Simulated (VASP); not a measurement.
# Zn3IrN (Pm-3m) in VASP: notebook, part 2 of 2

VASP 6.6.1. The steps go on from the part before.

## Step 4: Relaxation of cell and atoms, PBE

This run uses another cell than the first one, of 9.67 Å³/atom.

INCAR reads:

```
SYSTEM = Zn3IrN
PREC = Accurate
ENCUT = 600
EDIFF = 1E-6
ISMEAR = -1
SIGMA = 0.05
LREAL = .FALSE.
LASPH = .TRUE.
NELM = 60
ALGO = Normal
ISIF = 3
LWAVE = .FALSE.
LCHARG = .FALSE.
GGA = PE
IBRION = 2
NSW = 70
EDIFFG = -0.02
```

KPOINTS reads:

```
Automatic mesh
0
G
  6 6 6
  0 0 0
```

POSCAR reads:

```
Zn3IrN
1.0
    3.6434262900      0.0000000000      0.0000000000
    0.0000000000      3.6434262900      0.0000000000
    0.0000000000      0.0000000000      3.6434262900
Ir Zn N
1 3 1
Direct
    0.5000000000      0.5000000000      0.5000000000
    0.5000000000      0.5000000000      0.0000000000
    0.5000000000      0.0000000000      0.5000000000
    0.0000000000      0.5000000000      0.5000000000
    0.0000000000      0.0000000000      0.0000000000
```

Potentials or basis: VASP PAW PBE potentials, release 64 (Ir, Zn, N).

The run is started by

```console
> cat potpaw_PBE.64/Ir/POTCAR potpaw_PBE.64/Zn/POTCAR potpaw_PBE.64/N/POTCAR > POTCAR
> mpirun -np 1 vasp_std > vasp.out
```

OUTCAR:

```text
SYSTEM = Zn3IrN
   PREC = Accurate
   ENCUT = 600
   EDIFF = 1E-6
   ISMEAR = -1
   LREAL = .FALSE.
   LASPH = .TRUE.
   NELM = 60
   ISIF = 3
   GGA = PE
   IBRION = 2
   NSW = 70
   EDIFFG = -0.02

 ion  position               nearest neighbor table
   1  0.500  0.500  0.500-   2 1.82   3 1.82   4 1.82   2 1.82   3 1.82   4 1.82
   2  0.500  0.500  0.000-   1 1.82   1 1.82   4 2.58   3 2.58   3 2.58   4 2.58   3 2.58   3 2.58
                             4 2.58   4 2.58
   3  0.500  0.000  0.500-   1 1.82   1 1.82   4 2.58   2 2.58   2 2.58   2 2.58   4 2.58   2 2.58
                             4 2.58   4 2.58
   4  0.000  0.500  0.500-   1 1.82   1 1.82   3 2.58   2 2.58   3 2.58   2 2.58   2 2.58   3 2.58
                             2 2.58   3 2.58
   5  0.000  0.000  0.000-

  LATTYP: Found a simple cubic cell.
 ALAT       =     3.6434262900

  Lattice vectors:

 A1 = (   3.6434262900,   0.0000000000,   0.0000000000)
 A2 = (   0.0000000000,   3.6434262900,   0.0000000000)
 A3 = (   0.0000000000,   0.0000000000,   3.6434262900)

Analysis of symmetry for initial positions (statically):
=====================================================================
 Subroutine PRICEL returns:
 Original cell was already a primitive cell.

 Routine SETGRP: Setting up the symmetry group for a
 simple cubic supercell.

 Subroutine GETGRP returns: Found 48 space group operations
 (whereof 48 operations were pure point group operations)
 out of a pool of 48 trial point group operations.

The static configuration has the point symmetry O_h .

Analysis of symmetry for dynamics (positions and initial velocities):
=====================================================================
 Subroutine PRICEL returns:
 Original cell was already a primitive cell.

 Routine SETGRP: Setting up the symmetry group for a
 simple cubic supercell.

 Subroutine GETGRP returns: Found 48 space group operations
 (whereof 48 operations were pure point group operations)
 out of a pool of 48 trial point group operations.

The dynamic configuration has the point symmetry O_h .

 Subroutine INISYM returns: Found 48 space group operations
 (whereof 48 operations are pure point group operations),
 and found     1 'primitive' translations

----------------------------------------------------------------------------------------

                                     Primitive cell

  volume of cell :      48.3649

  direct lattice vectors                    reciprocal lattice vectors
     3.643426290  0.000000000  0.000000000     0.274466922  0.000000000  0.000000000
     0.000000000  3.643426290  0.000000000     0.000000000  0.274466922  0.000000000
     0.000000000  0.000000000  3.643426290     0.000000000  0.000000000  0.274466922

  length of vectors
     3.643426290  3.643426290  3.643426290     0.274466922  0.274466922  0.274466922

  position of ions in fractional coordinates (direct lattice)
     0.500000000  0.500000000  0.500000000
     0.500000000  0.500000000  0.000000000
     0.500000000  0.000000000  0.500000000
     0.000000000  0.500000000  0.500000000
     0.000000000  0.000000000  0.000000000

  ion indices of the primitive-cell ions
   primitive index   ion index
                 1           1
                 2           2
                 3           3
                 4           4
                 5           5

----------------------------------------------------------------------------------------

 KPOINTS: Automatic mesh

Automatic generation of k-mesh.
 Grid dimensions read from file:
 generate k-points for:    6    6    6

 Generating k-lattice:

  Cartesian coordinates                     Fractional coordinates (reciprocal lattice)
     0.045744487  0.000000000  0.000000000     0.166666667  0.000000000  0.000000000
     0.000000000  0.045744487  0.000000000     0.000000000  0.166666667  0.000000000
     0.000000000  0.000000000  0.045744487     0.000000000  0.000000000  0.166666667

  Length of vectors
     0.045744487  0.045744487  0.045744487

  Shift w.r.t. Gamma in fractional coordinates (k-lattice)
     0.000000000  0.000000000  0.000000000

 Subroutine IBZKPT returns following result:
 ===========================================

 Found     20 irreducible k-points:

 Following reciprocal coordinates:
            Coordinates               Weight
  0.000000  0.000000  0.000000      1.000000
  0.166667  0.000000  0.000000      6.000000
  0.333333  0.000000  0.000000      6.000000
  0.500000  0.000000  0.000000      3.000000
  0.166667  0.166667  0.000000     12.000000
  0.333333  0.166667  0.000000     24.000000
[... 12 lines left out ...]
  0.500000  0.500000  0.333333      6.000000
  0.500000  0.500000  0.500000      1.000000
   k-points           NKPTS =     20   k-points in BZ     NKDIM =     20   number of bands    NBANDS=     30
   number of dos      NEDOS =    301   number of ions     NIONS =      5
   total plane-waves  NPLWV =  27000
   dimension x,y,z NGX =    30 NGY =   30 NGZ =   30
   dimension x,y,z NGXF=    60 NGYF=   60 NGZF=   60
   ions per type =               1   3   1
   NGX,Y,Z   is equivalent  to a cutoff of  13.69, 13.69, 13.69 a.u.
   NGXF,Y,Z  is equivalent  to a cutoff of  27.38, 27.38, 27.38 a.u.
 SYSTEM =  Zn3IrN
   PREC   = accura    normal or accurate (medium, high low for compatibility)
   ISTART =      0    job   : 0-new  1-cont  2-samecut
   ICHARG =      2    charge: 1-file 2-atom 10-const
   ISPIN  =      1    spin polarized calculation?
   LNONCOLLINEAR =      F non collinear calculations
   LSORBIT =      F    spin-orbit coupling
   LASPH  =      T    aspherical Exc in radial PAW
   ENCUT  =  600.0 eV  44.10 Ry    6.64 a.u.   7.28  7.28  7.28*2*pi/ulx,y,z
   NELM   =     60;   NELMIN=  2; NELMDL= -5     # of ELM steps
   EDIFF  = 0.1E-05   stopping-criterion for ELM
   LREAL  =      F    real-space projection
   EDIFFG = -.2E-01   stopping-criterion for IOM
   NSW    =     70    number of steps for IOM
   IBRION =      2    ionic relax: 0-MD 1-quasi-New 2-CG
   NFREE  =      1    steps in history (QN), initial steepest desc. (CG)
   ISIF   =      3    stress and relaxation
   ISYM   =      2    0-nonsym 1-usesym 2-fastsym
   POTIM  = 0.5000    time-step for ionic-motion
   TEBEG  =    0.0;   TEEND  =   0.0 temperature during run
   PSTRESS=    0.0 pullay stress
   NELECT =      50.0000    total number of electrons
   NUPDOWN=      -1.0000    fix difference up-down
   EMIN   =  10.00;   EMAX   =-10.00  energy-range for DOS
   EFERMI =   0.00;   METHOD = LEGACY
   ISMEAR =    -1;   SIGMA  =   0.05  broadening in eV -4-tet -1-fermi 0-gaus
   EFERMI_NEDOS =   21; number of points for ismear=-14 and -15
   IALGO  =     38    algorithm
   IMIX   =      4    mixing-type and parameters
     AMIX     =   0.40;   BMIX     =  1.00
     AMIX_MAG =   1.60;   BMIX_MAG =  1.00
  volume/ion in A,a.u.               =       9.67        65.28
  Fermi-wavevector in a.u.,A,eV,Ry     =   1.655344  3.128146 37.282177  2.740163
  Thomas-Fermi vector in A             =   2.743456
   LORBIT       =      0    0 simple, 1 ext, 2 COOP (PROOUT), +10 PAW based schemes
   GGA     = PE    functional components
   LHFCALC =     F    Hartree Fock is set to
   AEXX    =    0.0000 exact exchange contribution
   IVDW    =     0    specifies the selected vdW correction
   LEPSILON=     F    determine dielectric tensor
   LRPA    =     F    only Hartree local field effects (RPA)
 conjugate gradient relaxation of ions
 non-spin polarized calculation
  energy-cutoff  :      600.00
  volume of cell :       48.36
 maximum number of plane-waves:      1640
 NGX is ok and might be reduce to    30
   NGX = 15   NGY = 15   NGZ = 15

--------------------------------------- Ionic step        1  -------------------------------------------

 number of electron      49.9999974 magnetization

 Free energy of the ion-electron system (eV)
  ---------------------------------------------------
  ext. energy  EPLUGINS =         0.00000000
  ---------------------------------------------------
  free energy    TOTEN  =        13.72341978 eV

  energy without entropy =       13.73084485  energy(sigma->0) =       13.72713232

 E-fermi :   7.6730     XC(G=0): -13.6895

 val. band max:        7.5734258074   @ k =   0.3333   0.1667   0.0000
 cond. band min:       7.8305712135   @ k =   0.5000   0.1667   0.0000
 fundamental gap:      0.2571454061
 Fermi energy:         7.6729854804
[... 1438 lines left out ...]
     29       3.6707      0.00000
     30       3.6707      0.00000

[... ionic steps 4 to 20 ...]

--------------------------------------- Ionic step       21  -------------------------------------------

 number of electron      50.0000279 magnetization

------------------------ aborting loop because EDIFF is reached ----------------------------------------
[... 73 lines left out ...]
--------------------------------------- Ionic step       23  -------------------------------------------

 number of electron      50.0000229 magnetization

 Free energy of the ion-electron system (eV)
  ---------------------------------------------------
  ext. energy  EPLUGINS =         0.00000000
  ---------------------------------------------------
  free energy    TOTEN  =       -13.00579740 eV

  energy without entropy =      -12.95115597  energy(sigma->0) =      -12.97847669

 E-fermi :   0.1687     XC(G=0):  -9.5596

 val. band max:        0.1579977550   @ k =   0.1667   0.1667   0.1667
 cond. band min:       0.2258165884   @ k =   0.5000   0.5000   0.3333
 fundamental gap:      0.0678188334
 Fermi energy:         0.1686828852
[... 690 lines left out ...]
  FREE ENERGIE OF THE ION-ELECTRON SYSTEM (eV)
  ---------------------------------------------------
  free  energy   TOTEN  =       -13.0057974017 eV

  energy  without entropy=      -12.9511559695  energy(sigma->0) =      -12.97847669

 reached required accuracy - stopping structural energy minimisation
```

OSZICAR:

```text
N       E                     dE             d eps       ncg     rms          rms(c)
DAV:   1     0.455198675868E+03    0.45520E+03   -0.27019E+04  1208   0.299E+03
DAV:   2     0.529198797662E+02   -0.40228E+03   -0.38622E+03  1200   0.540E+02
DAV:   3     0.120888007596E+02   -0.40831E+02   -0.39475E+02  1352   0.175E+02
[... 239 lines left out ...]
DAV:   5    -0.130058093257E+02    0.49683E-03   -0.69851E-04  1364   0.315E-01    0.429E-02
DAV:   6    -0.130057962108E+02    0.13115E-04   -0.18225E-04  1288   0.143E-01    0.147E-02
DAV:   7    -0.130057962957E+02   -0.84913E-07   -0.14692E-05  1168   0.244E-02    0.533E-03
DAV:   8    -0.130057974500E+02   -0.11543E-05   -0.43860E-06  1086   0.205E-02    0.635E-03
DAV:   9    -0.130057974017E+02    0.48291E-07   -0.26961E-06   878   0.143E-02
  23 F= -.13005797E+02 E0= -.12978477E+02  d E =-.294797E-02
```

Run time: 14 min. Hardware: 1 thread of Intel Xeon Platinum 8259CL at 2.50GHz (Skylake/Cascade Lake), shared host; peak memory 0.19 GiB.

What came out:

```yaml
Free_energy: -13.0058 eV
Relaxed_volume: 20.95 Å³/atom
Relaxed_cell: a = 4.714 Å, b = 4.714 Å, c = 4.714 Å, α = 90.00°, β = 90.00°, γ = 90.00°
Space_group_after_relaxing_to_0.1_Å: Pm-3m (No. 221)
Energy_gained_by_relaxing: 5345.8 meV/atom
Ionic_steps: 23
Pressure_after_relaxing: -0.1 GPa
Band_gap_on_the_k_mesh: zero (bands 25 and 26 overlap by 0.14 eV)
```

The path:
```csv
step,energy change (eV),largest force (eV/Å),pressure (GPa),volume (Å³)
1,0.0000,0.0000,293.43,48.36
2,0.9536,0.0000,-47.31,308.53
3,-24.9804,0.0000,-12.06,140.74
4,-25.8866,0.0000,-9.95,127.66
5,-26.5392,0.0000,7.74,96.11
6,-26.7156,0.0000,-1.74,107.08
7,-26.7291,0.0000,-0.16,104.82
8,-26.7261,0.0000,0.90,103.40
9,-26.7261,0.0000,0.89,103.41
10,-26.7263,0.0000,0.87,103.44
11,-26.7263,0.0000,0.86,103.44
12,-26.7263,0.0000,0.86,103.44
13,-26.7263,0.0000,0.85,103.44
14,-26.7263,0.0000,0.84,103.44
15,-26.7263,0.0000,0.83,103.44
16,-26.7263,0.0000,0.84,103.45
17,-26.7264,0.0000,0.85,103.46
18,-26.7265,0.0000,0.82,103.48
19,-26.7267,0.0000,0.81,103.52
20,-26.7271,0.0000,0.75,103.60
21,-26.7278,0.0000,0.60,103.76
22,-26.7287,0.0000,0.36,104.09
23,-26.7292,0.0000,-0.13,104.74
```

Final structure:
```xyz
5
Lattice="4.7138 0.0000 0.0000 0.0000 4.7138 0.0000 0.0000 0.0000 4.7138" Properties=species:S:1:pos:R:3 pbc="T T T"
Ir    2.3569    2.3569    2.3569
Zn    2.3569    2.3569    0.0000
Zn    2.3569    4.7138    2.3569
Zn    0.0000    2.3569    2.3569
N     0.0000    0.0000    0.0000
```

Caveat: the volume moved by over 15 % at a fixed basis, so the end points are rough; spin-orbit coupling is left out, which moves the levels of the heavy elements.

## Step 5: Summary

| task | cell | k mesh | cutoff (eV) | gap on the mesh (eV) | pressure (GPa) |
| --- | --- | --- | --- | --- | --- |
| single point | a = 4.745 Å, 5 atoms | 5 × 5 × 5 | 520 | none | 0.3 |
| single point | a = 4.745 Å, 5 atoms | 6 × 6 × 6 | 520 | none | 0.4 |
| relaxation of cell and atoms | relaxed from a = 3.643 Å, 5 atoms | 6 × 6 × 6 | 600 | none | -0.1 |

Alike in all rows: level PBE; potentials or basis VASP PAW PBE potentials, release 64 (Ir, Zn, N); no spin polarisation; smearing fermi-dirac 0.05 eV.

Caveats: spin-orbit coupling is left out, which moves the levels of the heavy elements; the volume moved by over 15 % at a fixed basis, so the end points are rough (at least some runs).

Absolute energies hang on the potentials; compare differences alone.
